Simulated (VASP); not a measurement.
# Ir2Pb2O7: structure and properties in VASP, part 2 of 7

What structure does Ir2Pb2O7 take at this level, and what are its properties? Left out of this account: 1 further run (core levels: core levels are not valid at this level). The start is a computed cell from the Materials Project.

VASP 6.6.1; r2SCAN; plane waves and PAW (Ir, Pb_d, O).

So far, gap on the k-mesh (eV): step 2 (relaxing cell and atoms (r2SCAN)) 0.208.

## (3) Density, ELF and potential (r2SCAN)

A single point on the relaxed cell gives a clean self-consistent state, with density, ELF and potential written out.

Contents of INCAR:

```
SYSTEM = Ir2Pb2O7
PREC = Accurate
ENCUT = 520
EDIFF = 1E-06
NELM = 100
ISMEAR = 0
SIGMA = 0.05
LREAL = Auto
ALGO = Normal
METAGGA = R2SCAN
LASPH = .TRUE.
NBANDS = 110
LORBIT = 11
LWAVE = .FALSE.
LCHARG = .TRUE.
ISIF = 2
LELF = .TRUE.
LVHAR = .TRUE.
```

Contents of POSCAR:

```
Ir2Pb2O7
1.0
    0.0000000000      5.1500559907      5.1500559907
    5.1500559907      0.0000000000      5.1500559907
    5.1500559907      5.1500559907      0.0000000000
Ir Pb O
4 4 14
Direct
    0.6250000000      0.1250000000      0.1250000000
    0.1250000000      0.6250000000      0.1250000000
    0.1250000000      0.1250000000      0.6250000000
    0.1250000000      0.1250000000      0.1250000000
    0.1250000000      0.6250000000      0.6250000000
    0.6250000000      0.1250000000      0.6250000000
    0.6250000000      0.6250000000      0.1250000000
    0.6250000000      0.6250000000      0.6250000000
    0.2053668139      0.2053668139      0.7946331861
    0.7946331861      0.7946331861      0.2053668139
    0.2053668139      0.7946331861      0.2053668139
    0.7946331861      0.2053668139      0.7946331861
    0.7946331861      0.2053668139      0.2053668139
    0.2053668139      0.7946331861      0.7946331861
    0.0446331861      0.0446331861      0.4553668139
    0.4553668139      0.4553668139      0.0446331861
    0.0446331861      0.4553668139      0.0446331861
    0.4553668139      0.0446331861      0.4553668139
    0.4553668139      0.0446331861      0.0446331861
    0.0446331861      0.4553668139      0.4553668139
    0.7500000000      0.7500000000      0.7500000000
    0.5000000000      0.5000000000      0.5000000000
```

Contents of KPOINTS:

```
Automatic mesh
0
Gamma
4 4 4
0 0 0
```

The projector-augmented-wave data sets are Ir, Pb_d and O (PBE family, release 64).

Command:

```bash
mpirun -np 8 vasp_std
```

The log of the run:

```text
[banner, memory and clock lines left out]
running    8 mpi-ranks, on    1 nodes
 distrk:  each k-point on    8 cores,    1 groups
 distr:  one band on    1 cores,    8 groups

 POSCAR found type information on POSCAR IrPbO
 POSCAR found :  3 types and      22 ions
 [... a notice as in an earlier step ...]

 [... a notice as in an earlier step ...]

 LDA part: xc-table for (None), standard interpolation
|                                                                             |
|           W    W    AA    RRRRR   N    N  II  N    N   GGGG   !!!           |
|           W    W   A  A   R    R  NN   N  II  NN   N  G    G  !!!           |
|           W    W  A    A  R    R  N N  N  II  N N  N  G       !!!           |
|           W WW W  AAAAAA  RRRRR   N  N N  II  N  N N  G  GGG   !            |
|           WW  WW  A    A  R   R   N   NN  II  N   NN  G    G                |
|           W    W  A    A  R    R  N    N  II  N    N   GGGG   !!!           |
|                                                                             |
|     The number of bands has been changed from the values supplied in        |
|     The orbitals not found in the WAVECAR file will be initialized with     |
|     random numbers, which is usually adequate. For correlated               |
|     calculations, however, you should redo the groundstate calculation.     |
|     I found NBANDS = 110. Now, NBANDS = 112.                                |
|                                                                             |

 POSCAR, INCAR and KPOINTS ok, starting setup
 FFT: planning ... GRIDC
 FFT: planning ... GRID_SOFT
 FFT: planning ... GRID
 WAVECAR not read
 entering main loop
       N       E                     dE             d eps       ncg     rms          rms(c)
DAV:   1     0.236576642911E+04    0.23658E+04   -0.81920E+04  1792   0.188E+03
DAV:   2    -0.617658083415E+02   -0.24275E+04   -0.22939E+04  1840   0.572E+02
DAV:   3    -0.562368757834E+03   -0.50060E+03   -0.45730E+03  1920   0.272E+02
DAV:   4    -0.623653678365E+03   -0.61285E+02   -0.57920E+02  2512   0.937E+01
DAV:   5    -0.625871578479E+03   -0.22179E+01   -0.21887E+01  2328   0.199E+01    0.699E+01
DAV:   6    -0.552016397201E+03    0.73855E+02   -0.12316E+02  2776   0.669E+01    0.604E+01
DAV:   7    -0.541900229035E+03    0.10116E+02   -0.24563E+01  2544   0.430E+01    0.186E+01
DAV:   8    -0.542262949926E+03   -0.36272E+00   -0.52369E+00  2512   0.113E+01    0.112E+01
DAV:   9    -0.542212715053E+03    0.50235E-01   -0.82999E-01  2240   0.484E+00    0.217E+00
DAV:  10    -0.542244896963E+03   -0.32182E-01   -0.33219E-01  2504   0.268E+00    0.826E-01
DAV:  11    -0.542242894196E+03    0.20028E-02   -0.24040E-02  2432   0.105E+00    0.378E-01
DAV:  12    -0.542243991427E+03   -0.10972E-02   -0.69591E-03  2304   0.318E-01    0.120E-01
DAV:  13    -0.542244312439E+03   -0.32101E-03   -0.86666E-04  2408   0.136E-01    0.967E-02
DAV:  14    -0.542244229495E+03    0.82944E-04   -0.19411E-04  2600   0.993E-02    0.490E-02
DAV:  15    -0.542244220962E+03    0.85325E-05   -0.44310E-05  2176   0.258E-02    0.216E-02
DAV:  16    -0.542244216822E+03    0.41405E-05   -0.99790E-06  2336   0.169E-02    0.714E-03
DAV:  17    -0.542244215575E+03    0.12467E-05   -0.22999E-06  1272   0.796E-03    0.203E-03
DAV:  18    -0.542244215143E+03    0.43202E-06   -0.96040E-07  1088   0.535E-03
   1 F= -.54224422E+03 E0= -.54224420E+03  d E =-.275308E-04
```

It took 5.1 min on 8 MPI ranks of Intel Xeon Platinum 8488C (Sapphire Rapids), shared host; peak memory 1.8 GiB; 33 min of CPU time.

OUTCAR, selected parts (step 3):

```text
  LATTYP: Found a face centered cubic cell.
 ALAT       =    10.3001119814

 Found      8 irreducible k-points:

   k-points           NKPTS =      8   k-points in BZ     NKDIM =      8   number of bands    NBANDS=    112

   NELECT =     176.0000    total number of electrons

 E-fermi :   6.2920

 k-point     1 :       0.0000    0.0000    0.0000
  band No.  band energies     occupation
    ...
     84       5.2359      2.00000
     85       5.2359      2.00000
     86       5.7491      2.00000
     87       5.7491      2.00000
     88       5.7491      2.00000
     89       6.3862      0.00771
     90       7.7396      0.00000
     91       7.7396      0.00000
     92       7.7396      0.00000
     93       9.0229      0.00000
    ...

 k-point     2 :       0.2500    0.0000    0.0000
  band No.  band energies     occupation
    ...
     84       5.3409      2.00000
     85       5.3409      2.00000
     86       5.4246      2.00000
     87       5.7545      2.00000
     88       5.7545      2.00000
     89       6.5177      0.00000
     90       7.4960      0.00000
     91       7.4960      0.00000
     92       7.6344      0.00000
     93       9.0354      0.00000
    ...

  Total       -0.0034873     -0.0034873     -0.0034873      0.0000000     -0.0000000      0.0000000
  in kB       -0.0204521     -0.0204521     -0.0204521      0.0000000     -0.0000000      0.0000000
  external PRESSURE =      -0.0204521 kB  Pullay stress =       0.0000000 kB

  energy-cutoff  :      520.00
  volume of cell :      273.19
      direct lattice vectors                 reciprocal lattice vectors
     0.000000000  5.150055991  5.150055991    -0.097086323  0.097086323  0.097086323
     5.150055991  0.000000000  5.150055991     0.097086323 -0.097086323  0.097086323
     5.150055991  5.150055991  0.000000000     0.097086323  0.097086323 -0.097086323

 POSITION                                       TOTAL-FORCE (eV/Angst)
 -----------------------------------------------------------------------------------
      1.28751      3.86254      3.86254        -0.000000     -0.000000     -0.000000
      3.86254      1.28751      3.86254        -0.000000     -0.000000     -0.000000
      3.86254      3.86254      1.28751        -0.000000     -0.000000     -0.000000
      1.28751      1.28751      1.28751        -0.000000     -0.000000     -0.000000
      6.43757      3.86254      3.86254        -0.000000     -0.000000     -0.000000
      3.86254      6.43757      3.86254        -0.000000     -0.000000     -0.000000
      3.86254      3.86254      6.43757        -0.000000     -0.000000     -0.000000
      6.43757      6.43757      6.43757        -0.000000     -0.000000     -0.000000
      5.15006      5.15006      2.11530        -0.000000     -0.000000     -0.006624
      5.15006      5.15006      8.18481        -0.000000     -0.000000      0.006624
      5.15006      2.11530      5.15006        -0.000000     -0.006624     -0.000000
      5.15006      8.18481      5.15006        -0.000000      0.006624     -0.000000
      2.11530      5.15006      5.15006        -0.006624     -0.000000     -0.000000
      8.18481      5.15006      5.15006         0.006624     -0.000000     -0.000000
      2.57503      2.57503      0.45973        -0.000000     -0.000000      0.006624
      2.57503      2.57503      4.69033        -0.000000     -0.000000     -0.006624
      2.57503      0.45973      2.57503        -0.000000      0.006624     -0.000000
      2.57503      4.69033      2.57503        -0.000000     -0.006624     -0.000000
      0.45973      2.57503      2.57503         0.006624     -0.000000     -0.000000
      4.69033      2.57503      2.57503        -0.006624     -0.000000     -0.000000
      7.72508      7.72508      7.72508        -0.000000     -0.000000     -0.000000
      5.15006      5.15006      5.15006        -0.000000     -0.000000     -0.000000
 -----------------------------------------------------------------------------------
    total drift:                                0.000000      0.000000      0.000000

  FREE ENERGIE OF THE ION-ELECTRON SYSTEM (eV)
  ---------------------------------------------------
  free  energy   TOTEN  =      -542.2442151432 eV

  energy  without entropy=     -542.2441876123  energy(sigma->0) =     -542.24420138

 total charge
# of ion       s       p       d       tot
------------------------------------------
    1        0.597   0.818   6.802   8.217
    2        0.597   0.818   6.802   8.217
    3        0.597   0.818   6.802   8.217
    4        0.597   0.818   6.802   8.217
    5        1.293   0.554   9.929  11.775
    6        1.293   0.554   9.929  11.775
    7        1.293   0.554   9.929  11.775
    8        1.293   0.554   9.929  11.775
    9        1.574   3.418   0.000   4.993
   10        1.574   3.418   0.000   4.993
   11        1.574   3.418   0.000   4.993
   12        1.574   3.418   0.000   4.993
   13        1.574   3.418   0.000   4.993
   14        1.574   3.418   0.000   4.993
   15        1.574   3.418   0.000   4.993
   16        1.574   3.418   0.000   4.993
   17        1.574   3.418   0.000   4.993
   18        1.574   3.418   0.000   4.993
   19        1.574   3.418   0.000   4.993
   20        1.574   3.418   0.000   4.993
   21        1.602   3.440   0.000   5.042
   22        1.602   3.440   0.000   5.042
--------------------------------------------------
tot         29.653  53.390  66.920 149.962

[... 6 parts as in an earlier step ...]

[... 5 further parts left out ...]
```

This step gave:

| Quantity | Value |
| --- | --- |
| SCF cycles | 18 |
| bands | 112 |
| free energy (TOTEN) | -542.2442 eV |
| pressure | -0.002045 GPa |

Valence electrons inside each PAW sphere by angular momentum. Sphere charges, by row:

```
atom  s (e)  p (e)  d (e)  tot (e)
 Ir1  0.597  0.818  6.802    8.217
 Ir2  0.597  0.818  6.802    8.217
 Ir3  0.597  0.818  6.802    8.217
 Ir4  0.597  0.818  6.802    8.217
 Pb5  1.293  0.554  9.929    11.78
 Pb6  1.293  0.554  9.929    11.78
 Pb7  1.293  0.554  9.929    11.78
 Pb8  1.293  0.554  9.929    11.78
  O9  1.574  3.418      0    4.993
 O10  1.574  3.418      0    4.993
 O11  1.574  3.418      0    4.993
 O12  1.574  3.418      0    4.993
 O13  1.574  3.418      0    4.993
 O14  1.574  3.418      0    4.993
 O15  1.574  3.418      0    4.993
 O16  1.574  3.418      0    4.993
 O17  1.574  3.418      0    4.993
 O18  1.574  3.418      0    4.993
 O19  1.574  3.418      0    4.993
 O20  1.574  3.418      0    4.993
 O21  1.602   3.44      0    5.042
 O22  1.602   3.44      0    5.042
```

ELF in the ac plane at fractional y = 0.125, with atoms of Ir and Pb within 0.2 Å of it. It is the smooth field of the valence electrons, not physical close to the nuclei.

Values, 11 rows by 16 columns, each cell a mean:
```
0.07 0.25 0.46 0.46 0.28 0.18 0.54 0.78 0.70 0.25 0.16 0.35 0.50 0.38 0.15 0.03
0.17 0.30 0.66 0.79 0.76 0.44 0.11 0.23 0.29 0.15 0.11 0.51 0.80 0.78 0.61 0.22
0.25 0.27 0.32 0.65 0.78 0.73 0.27 0.28 0.40 0.37 0.32 0.29 0.61 0.78 0.74 0.38
0.11 0.02 0.02 0.17 0.29 0.26 0.14 0.29 0.34 0.14 0.23 0.35 0.26 0.23 0.25 0.22
0.27 0.06 0.02 0.05 0.19 0.25 0.28 0.23 0.34 0.27 0.19 0.22 0.40 0.15 0.23 0.31
0.73 0.49 0.26 0.30 0.26 0.62 0.78 0.73 0.42 0.27 0.35 0.39 0.36 0.18 0.55 0.80
0.79 0.76 0.46 0.18 0.15 0.41 0.73 0.80 0.71 0.22 0.09 0.25 0.30 0.15 0.22 0.64
0.38 0.46 0.35 0.13 0.03 0.07 0.27 0.45 0.42 0.22 0.16 0.52 0.79 0.70 0.33 0.19
0.15 0.05 0.16 0.31 0.15 0.12 0.17 0.32 0.18 0.06 0.15 0.33 0.71 0.79 0.74 0.33
0.16 0.04 0.01 0.09 0.23 0.52 0.59 0.43 0.18 0.01 0.00 0.07 0.32 0.51 0.57 0.33
0.24 0.26 0.07 0.11 0.23 0.57 0.80 0.78 0.53 0.19 0.11 0.09 0.31 0.22 0.12 0.10
```
Columns run along a (7.3 Å), rows up along c (7.3 Å). Atoms in or near the plane, at fractional coordinates: Ir at (0.62, 0.12), Ir at (0.12, 0.62), Ir at (0.12, 0.12), Pb at (0.62, 0.62).

Valence density in the ac plane at fractional y = 0.125, with atoms of Ir and Pb within 0.2 Å of it. It is the smooth field of the valence electrons, not physical close to the nuclei.

Ten even steps from '0' (0.0 e/Å³) to '9' (7.3 e/Å³), each cell a mean:
```
00000000121000000000
00011000000000011000
00013200000000022100
00013310000000023210
01111210001110002210
12210000002442000000
12321000002796200000
12332000001599410000
01221100000257410000
11111001100012210001
32000002320000000002
32100001331000000001
12100000121000000000
00000000000000011000
11000000000100023200
12110000001121013310
12321000001232111110
12331001101233210000
01222102221122210000
00111101331011100000
```
Columns run along a (7.3 Å), rows up along c (7.3 Å). Atoms in or near the plane, at fractional coordinates: Ir at (0.62, 0.12), Ir at (0.12, 0.62), Ir at (0.12, 0.12), Pb at (0.62, 0.62).

Electrostatic potential energy in the ac plane at fractional y = 0.125, with atoms of Ir and Pb within 0.2 Å of it. With pseudopotentials it is smooth inside the atoms' cores, unlike the true potential.

Values in eV, 11 rows by 16 columns, each cell a mean:
```
  4   1  -4  -8  -4   1  -1  -7  -2   1  -3  -6  -6   0   3   4
  1   1  -4 -24 -13   1   2   1   0   0   2   1 -16 -22  -3   2
-17 -19 -12 -12 -14  -1   1  -8 -28 -33 -18  -3  -2 -14  -8  -6
-32 -49 -47 -25  -5   2   1 -11 -48 -59 -58 -39  -7   2   1  -7
-14 -38 -50 -41 -16  -1   2  -1 -21 -52 -59 -58 -26  -1   2   0
-16 -10 -15 -18 -10  -4 -15  -8   0  -9 -26 -31 -15  -1   1  -8
-23 -13   0   2   2   1 -12 -22  -4   2   1   0   0   2   2  -3
 -7  -7  -1   3   4   4   2  -3  -7  -6  -1   0  -7  -6   1  -2
-28 -39 -29  -9   1   4   2  -7 -27 -39 -29 -12 -14 -28 -10  -8
-25 -49 -55 -37 -11  -1  -3  -5 -24 -49 -55 -37 -11  -2  -1  -3
 -3 -19 -35 -34 -16  -5 -22 -23  -8 -20 -35 -34 -15   0   3   3
```
Columns run along a (7.3 Å; values clipped at the 3rd and 97th percentile), rows up along c (7.3 Å). Atoms in or near the plane, at fractional coordinates: Ir at (0.62, 0.12), Ir at (0.12, 0.62), Ir at (0.12, 0.12), Pb at (0.62, 0.62).

In this run the pressure is 0.00 GPa, small enough to go on.

[end of part 2 of 7]

[Lines on the potential files, build, host, timing and source positions are cut from VASP's logs without a mark.]

[Logs are printed without paths, hosts, clocks, repeated set-up lines and the standing remarks that a program may print on its own settings, such as how far it seeks lower states.]

[Hosts, paths, dates, database ids (printed as entryN), source tags and the programs' standing remarks are cut or masked in the printed files.]

[A measured line is paired with the nearest computed mode of its activity, which favours agreement.]

[In band tables of VASP the shares of atoms and orbitals are scaled to a sum of 1 inside the atoms' spheres.]
